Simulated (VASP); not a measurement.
Set up this calculation in VASP 6.6.1, as the native input.

```
Task                   : electric field gradients
Functional             : PBEsol
Potentials or basis    : VASP PAW PBE potentials, release 64 (Ti_sv, Ag, Hg)
Cutoff                 : 520 eV
k mesh                 : 8 × 8 × 8
Occupations            : fermi-dirac, width 0.03 eV
Spin                   : no spin polarisation
Dipole correction      : no
Further INCAR settings : ALGO = Normal; EDIFF = 1e-08; NBANDS = 32
```

The structure of TiAgHg2 lies in POSCAR:

```
TiAgHg2
1.0
    4.1774842447      0.0000000000      0.0000000000
    0.0000000000      4.1774842447      0.0000000000
    0.0000000000      0.0000000000      4.0868882008
Ti Ag Hg
1 1 2
Direct
    0.5000000000      0.5000000000      0.0000000000
    0.0000000000      0.0000000000      0.0000000000
    0.0000000000      0.5000000000      0.5000000000
    0.5000000000      0.0000000000      0.5000000000
```

These files were run (other wordings do the same):

INCAR

```
PREC = Accurate
ENCUT = 520
EDIFF = 1E-8
ISMEAR = -1
SIGMA = 0.03
LREAL = False
LASPH = True
NELM = 80
ALGO = Normal
ISIF = 2
LWAVE = False
LCHARG = False
GGA = PS
LEFG = True
NBANDS = 32
```

KPOINTS

```
Automatic mesh
0
Gamma
  8 8 8
```

Potentials or basis: VASP PAW PBE potentials, release 64 (Ti_sv, Ag, Hg).

Command:

```bash
$ cat potpaw_PBE.64/Ti_sv/POTCAR potpaw_PBE.64/Ag/POTCAR potpaw_PBE.64/Hg/POTCAR > POTCAR
$ mpirun -np 1 vasp_std > vasp.out
```

It gave:

```
Pressure                                : 5.3 GPa
Band gap on the k mesh                  : zero (an odd number of electrons rules out a gap without spin polarisation)
Largest electric field gradient by atom : Ti -4.6; Ag +14.8; Hg +164.8 V/Å²
```

Caveat: the cell stands under pressure; without QUAD_EFG the Cq values of the log hold for a quadrupole moment of 1 mb, not for the nuclei; the PAW data sets were made with another functional, which shifts forces and pressure a little; spin-orbit coupling is left out, which moves the levels of the heavy elements.

Run time: 2.4 min on 1 thread of Intel(R) Xeon(R) Platinum 8259CL CPU @ 2.50GHz (Skylake/Cascade Lake), with other jobs on the host, peak memory 0.31 GiB.
